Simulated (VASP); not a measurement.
# BiBrO (mix) (P4/nmm) in VASP: further runs, part 2 of 2

VASP 6.6.1. Earlier steps stand in the parts before.

### Step 3. Relaxation of cell and atoms, PBEsol

This run uses another cell than the first one, of 20.64 Å³/atom, 0.979 times its volume.

INCAR reads:

```
ALGO     = Normal         # electronic algorithm
EDIFF    = 1E-7           # SCF threshold, eV
EDIFFG   = -0.002         # ionic threshold
ENCUT    = 600            # plane-wave cutoff, eV
GGA      = PS             # functional
IBRION   = 2              # ionic algorithm
ISIF     = 3              # what is computed and relaxed
ISMEAR   = 0              # smearing method
LASPH    = True           # aspherical terms in the spheres
LCHARG   = False          # write CHGCAR
LREAL    = False          # projectors in reciprocal space
LWAVE    = False          # write WAVECAR
NELM     = 100            # most SCF steps
NSW      = 100            # ionic steps
PREC     = Accurate       # precision mode
SIGMA    = 0.02           # smearing width, eV
```

KPOINTS reads:

```
k-points
0
Gamma
  8 8 4
```

POSCAR reads:

```
BiBrO
1.0
    3.9160000000      0.0000000000      0.0000000000
    0.0000000000      3.9160000000      0.0000000000
    0.0000000000      0.0000000000      8.0770000000
Bi Br O
2 2 2
Direct
    0.0000000000      0.5000000000      0.1540000000
    0.5000000000      0.0000000000      0.8460000000
    0.0000000000      0.5000000000      0.6530000000
    0.5000000000      0.0000000000      0.3470000000
    0.0000000000      0.0000000000      0.0000000000
    0.5000000000      0.5000000000      0.0000000000
```

Potentials or basis: VASP PAW PBE potentials, release 64 (Bi_d, Br, O).

Launch:

```bash
cat potpaw_PBE.64/Bi_d/POTCAR potpaw_PBE.64/Br/POTCAR potpaw_PBE.64/O/POTCAR > POTCAR
mpirun -np 1 vasp_std > vasp.out
```

OUTCAR:

```text
EDIFF = 1E-7
   EDIFFG = -0.002
   ENCUT = 600
   GGA = PS
   IBRION = 2
   ISIF = 3
   ISMEAR = 0
   LASPH = True
   LREAL = False
   NELM = 100
   NSW = 100
   PREC = Accurate

 ion  position               nearest neighbor table
   1  0.000  0.500  0.154-   5 2.32   6 2.32   5 2.32   6 2.32   4 3.18   4 3.18   4 3.18   4 3.18
                             2 3.72   2 3.72   2 3.72   2 3.72
   2  0.500  0.000  0.846-   5 2.32   6 2.32   6 2.32   5 2.32   3 3.18   3 3.18   3 3.18   3 3.18
                             1 3.72   1 3.72   1 3.72   1 3.72
   3  0.000  0.500  0.653-   2 3.18   2 3.18   2 3.18   2 3.18
   4  0.500  0.000  0.347-   1 3.18   1 3.18   1 3.18   1 3.18
   5  0.000  0.000  0.000-   1 2.32   2 2.32   1 2.32   2 2.32
   6  0.500  0.500  0.000-   1 2.32   2 2.32   2 2.32   1 2.32

  LATTYP: Found a simple tetragonal cell.
 ALAT       =     3.9160000000
 C/A-ratio  =     2.0625638407

  Lattice vectors:

[... 399 lines left out ...]

  energy without entropy =      -29.80022688  energy(sigma->0) =      -29.80022688

 E-fermi :   4.0955     XC(G=0): -10.1482

 val. band max:        3.9580953986   @ k =   0.3750   0.0000   0.5000
 cond. band min:       6.0709167431   @ k =   0.0000   0.0000   0.5000
 fundamental gap:      2.1128213445
 Fermi energy:         4.0954578073

 k-point     1 :       0.0000    0.0000    0.0000
  band No.  band energies     occupation
      1     -18.1566      2.00000
      2     -17.9643      2.00000
      3     -17.9643      2.00000
      4     -17.9568      2.00000
      5     -17.9513      2.00000
      6     -17.9237      2.00000
[... 853 lines left out ...]
     32       8.8411      0.00000
     33       9.7725      0.00000

 [... further k-points ...]

------------------------ aborting loop because EDIFF is reached ----------------------------------------

  FORCE on cell =-STRESS in cart. coord.  units (eV):
  Direction    XX          YY          ZZ          XY          YZ          ZX
  --------------------------------------------------------------------------------------
  -------------------------------------------------------------------------------------
  Total        0.0041337      0.0041337      0.0063013      0.0000000     -0.0000000      0.0000000
  in kB        0.0526586      0.0526586      0.0802719      0.0000000     -0.0000000      0.0000000
  external PRESSURE =       0.0618630 kB  Pullay stress =       0.0000000 kB
[... 21 lines left out ...]
  FREE ENERGIE OF THE ION-ELECTRON SYSTEM (eV)
  ---------------------------------------------------
  free  energy   TOTEN  =       -29.8002268828 eV

  energy  without entropy=      -29.8002268828  energy(sigma->0) =      -29.80022688

 reached required accuracy - stopping structural energy minimisation
```

CONTCAR:

```text
BiBrO
   1.00000000000000
     3.9074663505066352    0.0000000000000000    0.0000000000000000
     0.0000000000000000    3.9074663505066352   -0.0000000000000000
     0.0000000000000000   -0.0000000000000000    8.2373192555030919
  Bi              Br              O
     2     2     2
Direct
     1.0000000000000000    0.5000000000000000    0.1524337954099567
     0.5000000000000000    0.0000000000000000    0.8475662045900432
     0.0000000000000000    0.5000000000000000    0.6606064233428208
     0.5000000000000000    1.0000000000000000    0.3393935766571791
     0.0000000000000000    0.0000000000000000    0.0000000000000000
     0.5000000000000000    0.5000000000000000    0.0000000000000000

  0.00000000E+00  0.00000000E+00  0.00000000E+00
  0.00000000E+00  0.00000000E+00  0.00000000E+00
  0.00000000E+00  0.00000000E+00  0.00000000E+00
  0.00000000E+00  0.00000000E+00  0.00000000E+00
  0.00000000E+00  0.00000000E+00  0.00000000E+00
  0.00000000E+00  0.00000000E+00  0.00000000E+00
```

It took 24 min on 1 thread of Intel Xeon 6975P-C (Granite Rapids), shared host; peak memory 0.4 GiB.

Results:

| Quantity | Value |
| --- | --- |
| Free energy | -29.8002 eV |
| Relaxed volume | 20.96 Å³/atom |
| Relaxed cell | a = 3.907 Å, b = 3.907 Å, c = 8.237 Å, α = 90.00°, β = 90.00°, γ = 90.00° |
| Space group after relaxing (to 0.05 Å) | P4/nmm (No. 129) |
| Energy gained by relaxing | 1.3 meV/atom |
| Ionic steps | 23 |
| Pressure after relaxing | 0.0 GPa |
| Band gap on the k mesh | 2.11 eV, indirect (least direct gap 2.33 eV) |

The path:
```tsv
step	energy change (eV)	largest force (eV/Å)	pressure (GPa)	volume (Å³)
1	0.0000	0.2032	0.07	123.86
2	-0.0034	0.0897	-0.25	124.02
3	-0.0034	0.0839	-0.29	124.04
4	-0.0043	0.0357	0.21	123.40
5	-0.0043	0.0448	0.11	123.52
6	-0.0048	0.0363	0.10	123.63
7	-0.0055	0.0138	0.05	123.98
8	-0.0056	0.0082	0.03	124.12
9	-0.0061	0.0202	-0.01	124.39
10	-0.0071	0.0548	-0.14	125.23
11	-0.0072	0.0693	-0.19	125.57
12	-0.0075	0.0429	-0.08	125.58
13	-0.0076	0.0168	0.04	125.59
14	-0.0076	0.0136	0.05	125.59
15	-0.0076	0.0083	0.04	125.64
16	-0.0076	0.0025	0.03	125.69
17	-0.0076	0.0091	0.00	125.80
18	-0.0076	0.0043	0.01	125.76
19	-0.0076	0.0040	0.00	125.77
20	-0.0076	0.0040	-0.01	125.78
21	-0.0076	0.0029	-0.01	125.78
22	-0.0076	0.0045	0.00	125.78
23	-0.0076	0.0005	0.01	125.77
```

Final structure:
```xyz
6
Lattice="3.9075 0.0000 0.0000 0.0000 3.9075 0.0000 0.0000 0.0000 8.2373" Properties=species:S:1:pos:R:3 pbc="T T T"
Bi    3.9075    1.9537    1.2556
Bi    1.9537    0.0000    6.9817
Br    0.0000    1.9537    5.4416
Br    1.9537    3.9075    2.7957
O     0.0000    0.0000    0.0000
O     1.9537    1.9537    0.0000
```

Caveat: the PAW data sets were made with another functional, which shifts forces and pressure a little; spin-orbit coupling is left out, which moves the levels of the heavy elements. Zero-point motion and thermal expansion aren't in these numbers.

### Step 4. Single point, PBEsol

This run uses another cell than the first one, of 20.64 Å³/atom, 0.979 times its volume.

INCAR reads:

```
SYSTEM = BiBrO
  ALGO = Normal
  EDIFF = 1E-6
  ENCUT = 520
  GGA = PS
  ISIF = 2
  ISMEAR = 0
  LASPH = .True.
  LCHARG = .False.
  LREAL = .False.
  LWAVE = .False.
  NBANDS = 37
  NELM = 100
  PREC = Accurate
  SIGMA = 0.1
```

KPOINTS reads:

```
k-points
0
Gamma
  6 6 2
  0 0 0
```

POSCAR is that of step 3.

Launch:

```bash
cat potpaw_PBE.64/Bi_d/POTCAR potpaw_PBE.64/Br/POTCAR potpaw_PBE.64/O/POTCAR > POTCAR
mpirun -np 1 vasp_std > vasp.out
```

Wall time 51 s (1 thread of Intel Xeon 6975P-C (Granite Rapids), shared host); peak memory 0.26 GiB.

The run converged. Its results:

```yaml
Free_energy: -29.7867 eV
Pressure: 0.1 GPa
Largest_force: 0.207 eV/Å
Band_gap_on_the_k_mesh: 2.13 eV, indirect (least direct gap 2.27 eV)
```

Forces in eV/Å, atoms in the order of the input:
```
Bi   0.000  0.000  0.207
Bi   0.000  0.000 -0.207
Br   0.000  0.000  0.133
Br   0.000  0.000 -0.133
O    0.000  0.000  0.000
O    0.000  0.000  0.000
```

Stress tensor (GPa, compression positive):
```
-0.01  0.00  0.00
 0.00 -0.01  0.00
 0.00  0.00  0.31
```

Levels at points of the mesh, in eV from the valence-band top:
```csv
k point,band 26,band 27,band 28,band 29,band 30,band 31
"(0.00, 0.00, 0.00)",-0.75,-0.75,-0.68,2.33,3.26,4.95
"(0.50, 0.00, 0.00)",-0.52,-0.10,-0.10,4.33,4.33,4.88
"(0.50, 0.50, 0.00)",-0.99,-0.76,-0.76,3.32,3.32,5.10
"(0.00, 0.00, 0.50)",-0.45,-0.45,-0.14,2.13,2.46,4.77
"(0.50, 0.00, 0.50)",-0.53,-0.06,-0.06,4.15,4.15,4.93
"(0.50, 0.50, 0.50)",-1.11,-0.99,-0.99,4.01,4.01,5.33
```

Caveat: the PAW data sets were made with another functional, which shifts forces and pressure a little; spin-orbit coupling is left out, which moves the levels of the heavy elements.

### Step 5. The runs side by side

| task | cell | k mesh | cutoff (eV) | smearing | gap on the mesh (eV) | pressure (GPa) | largest force (eV/Å) |
| --- | --- | --- | --- | --- | --- | --- | --- |
| single point | a = 3.906, b = 3.906, c = 8.293 Å, 6 atoms | 8 × 8 × 4 | 520 | gaussian 0.02 eV | 2.12 | 0.1 | 0.05 |
| relaxation of cell and atoms | relaxed from a = 3.916, b = 3.916, c = 8.077 Å, 6 atoms | 8 × 8 × 4 | 600 | gaussian 0.02 eV | 2.11 | 0.0 | - |
| single point | a = 3.916, b = 3.916, c = 8.077 Å, 6 atoms | 6 × 6 × 2 | 520 | gaussian 0.1 eV | 2.13 | 0.1 | 0.21 |

Alike in all rows: level PBEsol; potentials or basis VASP PAW PBE potentials, release 64 (Bi_d, Br, O); no spin polarisation.

Caveats: the PAW data sets were made with another functional, which shifts forces and pressure a little; spin-orbit coupling is left out, which moves the levels of the heavy elements.

Total energies depend on the potentials used, so only differences within one code and one set of settings carry meaning.
